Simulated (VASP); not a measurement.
# Fe (P6_3/mmc) in VASP: a series of runs

Fe is run at these levels: PBE; tasks: single point.

Program: VASP 6.6.1. These are calculated values, not measurements. Logs are shortened: lines on timing, memory, paths and dates and some standing lists are left out, and cuts for length are marked.

## Step 1: The cell of the first run

Symmetry: P6_3/mmc, No. 194, hexagonal system. The conventional cell has a = 2.371 Å, b = 2.371 Å, c = 3.721 Å, α = 90.00°, β = 90.00°, γ = 120.00°. Fe (site symmetry -6m2) has 12 Fe at 2.31 to 2.37 Å within 3.1 Å.

## Step 2: Single point, PBE, collinear spin, ferromagnetic start

The input, INCAR:

```
SYSTEM = Fe
ALGO = Normal
EDIFF = 1E-6
ENCUT = 520
GGA = PE
ISIF = 2
ISMEAR = -1
ISPIN = 2
LASPH = .TRUE.
LCHARG = .TRUE.
LELF = .TRUE.
LMAXMIX = 4
LORBIT = 11
LREAL = .FALSE.
LVHAR = .TRUE.
LWAVE = .FALSE.
MAGMOM = 2.8 2.8
NBANDS = 19
NELM = 150
PREC = Accurate
SIGMA = 0.05
```

The input, KPOINTS:

```
k-points
0
G
  20 20 11
  0 0 0
```

The input, POSCAR:

```
Fe
1.0
    2.3709510000      0.0000000000      0.0000000000
   -1.1854750000      2.0533030000      0.0000000000
    0.0000000000      0.0000000000      3.7206750000
Fe
2
Direct
    0.3333333333      0.6666666667      0.2500000000
    0.6666666667      0.3333333333      0.7500000000
```

Potentials or basis: VASP PAW PBE potentials, release 64 (Fe).

Run with:

```bash
cat potpaw_PBE.64/Fe/POTCAR > POTCAR
mpirun -np 1 vasp_std > vasp.out
```

OUTCAR:

```text
SYSTEM = Fe
   EDIFF = 1E-6
   ENCUT = 520
   GGA = PE
   ISIF = 2
   ISMEAR = -1
   ISPIN = 2
   LASPH = .TRUE.
   LORBIT = 11
   LREAL = .FALSE.
   NELM = 150
   PREC = Accurate

 ion  position               nearest neighbor table
   1  0.333  0.667  0.250-   2 2.31   2 2.31   2 2.31   2 2.31   2 2.31   2 2.31
   2  0.667  0.333  0.750-   1 2.31   1 2.31   1 2.31   1 2.31   1 2.31   1 2.31

  LATTYP: Found a hexagonal cell.
 ALAT       =     2.3709510000
 C/A-ratio  =     1.5692753667

  Lattice vectors:

 A1 = (   2.3709510000,   0.0000000000,   0.0000000000)
 A2 = (  -1.1854750000,   2.0533030000,   0.0000000000)
 A3 = (   0.0000000000,   0.0000000000,   3.7206750000)

Analysis of symmetry for initial positions (statically):
=====================================================================
 Subroutine PRICEL returns:
 Original cell was already a primitive cell.

 Routine SETGRP: Setting up the symmetry group for a
 hexagonal supercell.

 Subroutine GETGRP returns: Found 24 space group operations
 (whereof 12 operations were pure point group operations)
 out of a pool of 24 trial point group operations.

The static configuration has the point symmetry D_3d.
 The point group associated with its full space group is D_6h.

Analysis of symmetry for dynamics (positions and initial velocities):
=====================================================================
 Subroutine PRICEL returns:
 Original cell was already a primitive cell.

 Routine SETGRP: Setting up the symmetry group for a
 hexagonal supercell.

 Subroutine GETGRP returns: Found 24 space group operations
 (whereof 12 operations were pure point group operations)
 out of a pool of 24 trial point group operations.

The dynamic configuration has the point symmetry D_3d.
 The point group associated with its full space group is D_6h.

Analysis of structural, dynamic, and magnetic symmetry:
=====================================================================
 Subroutine PRICEL returns:
 Original cell was already a primitive cell.

 Routine SETGRP: Setting up the symmetry group for a
 hexagonal supercell.

 Subroutine GETGRP returns: Found 24 space group operations
 (whereof 12 operations were pure point group operations)
 out of a pool of 24 trial point group operations.

The overall configuration has the point symmetry D_3d.
 The point group associated with its full space group is D_6h.

 Subroutine INISYM returns: Found 24 space group operations
[... 119 lines left out ...]
  Fermi-wavevector in a.u.,A,eV,Ry     =   1.570781  2.968346 33.570385  2.467354
  Thomas-Fermi vector in A             =   2.672463
   LORBIT       =     11    0 simple, 1 ext, 2 COOP (PROOUT), +10 PAW based schemes
   GGA     = PE    functional components
   LHFCALC =     F    Hartree Fock is set to
   AEXX    =    0.0000 exact exchange contribution
   IVDW    =     0    specifies the selected vdW correction
   LEPSILON=     F    determine dielectric tensor
   LRPA    =     F    only Hartree local field effects (RPA)
 spin polarized calculation
  energy-cutoff  :      520.00
  volume of cell :       18.11
 maximum number of plane-waves:       506
 NGX is ok and might be reduce to    18
   NGX =  9   NGY =  9   NGZ = 13

 number of electron      16.0000005 magnetization       0.0009110

 number of electron      16.0000005 magnetization      -0.0004110

 Free energy of the ion-electron system (eV)
  ---------------------------------------------------
  ext. energy  EPLUGINS =         0.00000000
  ---------------------------------------------------
  free energy    TOTEN  =       -16.04047524 eV

  energy without entropy =      -16.02326571  energy(sigma->0) =      -16.03187047

 E-fermi :   8.3424     XC(G=0): -14.4955

 val. band max:        8.3397677163   @ k =   0.2000   0.0500   0.3636
 cond. band min:       8.3495012646   @ k =   0.3000   0.0500   0.1818
 fundamental gap:      0.0097335483
 Fermi energy:         8.3423864028

 spin component 1

 k-point     1 :       0.0000    0.0000    0.0000
  band No.  band energies     occupation
      1      -1.2715      1.00000
      2       2.6385      1.00000
      3       6.3531      1.00000
      4       6.3531      1.00000
      5       6.5790      1.00000
      6       6.9284      1.00000
[... 517 lines left out ...]
     18      32.9726      0.00000
     19      36.4787      0.00000

 [... further k-points ...]

 spin component 2

 k-point     1 :       0.0000    0.0000    0.0000
  band No.  band energies     occupation
      1      -1.2714      1.00000
      2       2.6384      1.00000
      3       6.3529      1.00000
      4       6.3529      1.00000
      5       6.5788      1.00000
      6       6.9283      1.00000
[... 517 lines left out ...]
     18      32.9728      0.00000
     19      36.4787      0.00000

 [... further k-points ...]

------------------------ aborting loop because EDIFF is reached ----------------------------------------

  FORCE on cell =-STRESS in cart. coord.  units (eV):
  Direction    XX          YY          ZZ          XY          YZ          ZX
  --------------------------------------------------------------------------------------
  -------------------------------------------------------------------------------------
  Total        4.7534746      4.7534709      5.4257689      0.0000012      0.0000000     -0.0000000
  in kB      420.4597268    420.4594003    479.9262635      0.0001024      0.0000000     -0.0000000
  external PRESSURE =     440.2817969 kB  Pullay stress =       0.0000000 kB

 VOLUME and BASIS-vectors are now :
 -----------------------------------------------------------------------------
  energy-cutoff  :      520.00
  volume of cell :       18.11
      direct lattice vectors                 reciprocal lattice vectors
     2.370951000  0.000000000  0.000000000     0.421771686  0.243509988  0.000000000
    -1.185475000  2.053303000  0.000000000     0.000000000  0.487020182  0.000000000
     0.000000000  0.000000000  3.720675000     0.000000000  0.000000000  0.268768436

 POSITION                                       TOTAL-FORCE (eV/Angst)
 -----------------------------------------------------------------------------------
      0.00000      1.36887      0.93017         0.000000      0.000000      0.000000
      1.18548      0.68443      2.79051        -0.000000     -0.000000      0.000000
 -----------------------------------------------------------------------------------
    total drift:                                0.000000     -0.000000     -0.000000

  FREE ENERGIE OF THE ION-ELECTRON SYSTEM (eV)
  ---------------------------------------------------
  free  energy   TOTEN  =       -16.0404752385 eV

  energy  without entropy=      -16.0232657104  energy(sigma->0) =      -16.03187047

 total charge

# of ion       s       p       d       tot
------------------------------------------
    1        0.601   0.769   6.478   7.848
    2        0.601   0.769   6.478   7.848
--------------------------------------------------
tot          1.201   1.539  12.957  15.697

 magnetization (x)

# of ion       s       p       d       tot
------------------------------------------
    1       -0.000   0.000  -0.000  -0.000
    2       -0.000   0.000  -0.000  -0.000
--------------------------------------------------
tot         -0.000   0.000  -0.000  -0.000
```

stdout:

```text
POSCAR found type information on POSCAR Fe
 POSCAR found :  1 types and       2 ions
 scaLAPACK will be used
 LDA part: xc-table for (Slater+PW92), standard interpolation
 POSCAR, INCAR and KPOINTS ok, starting setup
 FFT: planning ... GRIDC
 FFT: planning ... GRID_SOFT
 FFT: planning ... GRID
 WAVECAR not read
 entering main loop
```

Wall time 3.7 min (1 thread of AMD EPYC 7R43 (Zen 3), shared host); peak memory 0.19 GiB.

Results:

| Item | Value |
| --- | --- |
| Free energy | -16.0405 eV |
| Pressure | 44.0 GPa |
| Band gap on the k mesh | zero (filled and empty bands overlap) |
| Net moment | 0.00 μB per cell |
| Valence electrons inside the program's atomic spheres | Fe 7.85 |

Stress tensor (GPa, compression positive):
```
42.05  0.00  0.00
 0.00 42.05  0.00
 0.00  0.00 47.99
```

Caveat: the starting moments collapsed, and a magnetic state may lie lower.

## Step 3: Single point, PBE, collinear spin, ferromagnetic start

The input, INCAR:

```
PREC     = Accurate       # precision mode
ENCUT    = 520            # plane-wave cutoff, eV
EDIFF    = 1E-6           # SCF threshold, eV
ISMEAR   = -1             # smearing method
SIGMA    = 0.05           # smearing width, eV
LREAL    = False          # projectors in reciprocal space
LASPH    = True           # aspherical terms in the spheres
NELM     = 150            # most SCF steps
ALGO     = Normal         # electronic algorithm
ISIF     = 2              # what is computed and relaxed
LWAVE    = False          # write WAVECAR
LCHARG   = False          # write CHGCAR
ISPIN    = 2              # spin polarisation
MAGMOM   = 2.8 2.8        # initial moments
LORBIT   = 11             # projections on sites
LMAXMIX  = 4              # l up to which the mixer works
GGA      = PE             # functional
NBANDS   = 19             # bands
```

The input, KPOINTS:

```
Automatic mesh
0
Gamma
  20 20 11
```

The input, POSCAR:

```
Fe
1.0
    2.3239890000      0.0000000000      0.0000000000
   -1.1619940000      2.0126330000      0.0000000000
    0.0000000000      0.0000000000      3.8725650000
Fe
2
Direct
    0.3333333333      0.6666666667      0.2500000000
    0.6666666667      0.3333333333      0.7500000000
```

Potentials or basis: VASP PAW PBE potentials, release 64 (Fe).

Run with:

```bash
cat potpaw_PBE.64/Fe/POTCAR > POTCAR
mpirun -np 1 vasp_std > vasp.out
```

Wall time 4 min (1 thread of AMD EPYC 7R43 (Zen 3), shared host); peak memory 0.2 GiB.

It converged, with:

* Free energy: -15.9812 eV
* Pressure: 44.7 GPa
* Band gap on the k mesh: zero (filled and empty bands overlap)
* Net moment: 0.00 μB per cell
* Valence electrons inside the program's atomic spheres: Fe 7.85

Stress tensor (GPa, compression positive):
```
55.35  0.00  0.00
 0.00 55.35  0.00
 0.00  0.00 23.32
```

Levels at points of the mesh, in eV from the Fermi level:
Spin up:
| k point | band 5 | band 6 | band 7 | band 8 | band 9 | band 10 | band 11 | band 12 |
| --- | --- | --- | --- | --- | --- | --- | --- | --- |
| (0.00, 0.00, 0.00) | -1.93 | -1.46 | -1.46 | -0.70 | -0.70 | -0.12 | 0.84 | 0.84 |
| (0.50, 0.00, 0.00) | -2.03 | -2.01 | -1.46 | 1.15 | 1.19 | 1.39 | 3.22 | 5.73 |
Spin down:
```csv
k point,band 5,band 6,band 7,band 8,band 9,band 10,band 11,band 12
"(0.00, 0.00, 0.00)",-1.93,-1.46,-1.46,-0.70,-0.70,-0.12,0.85,0.85
"(0.50, 0.00, 0.00)",-2.03,-2.01,-1.46,1.15,1.19,1.39,3.22,5.73
```

Caveat: the starting moments collapsed, and a magnetic state may lie lower.
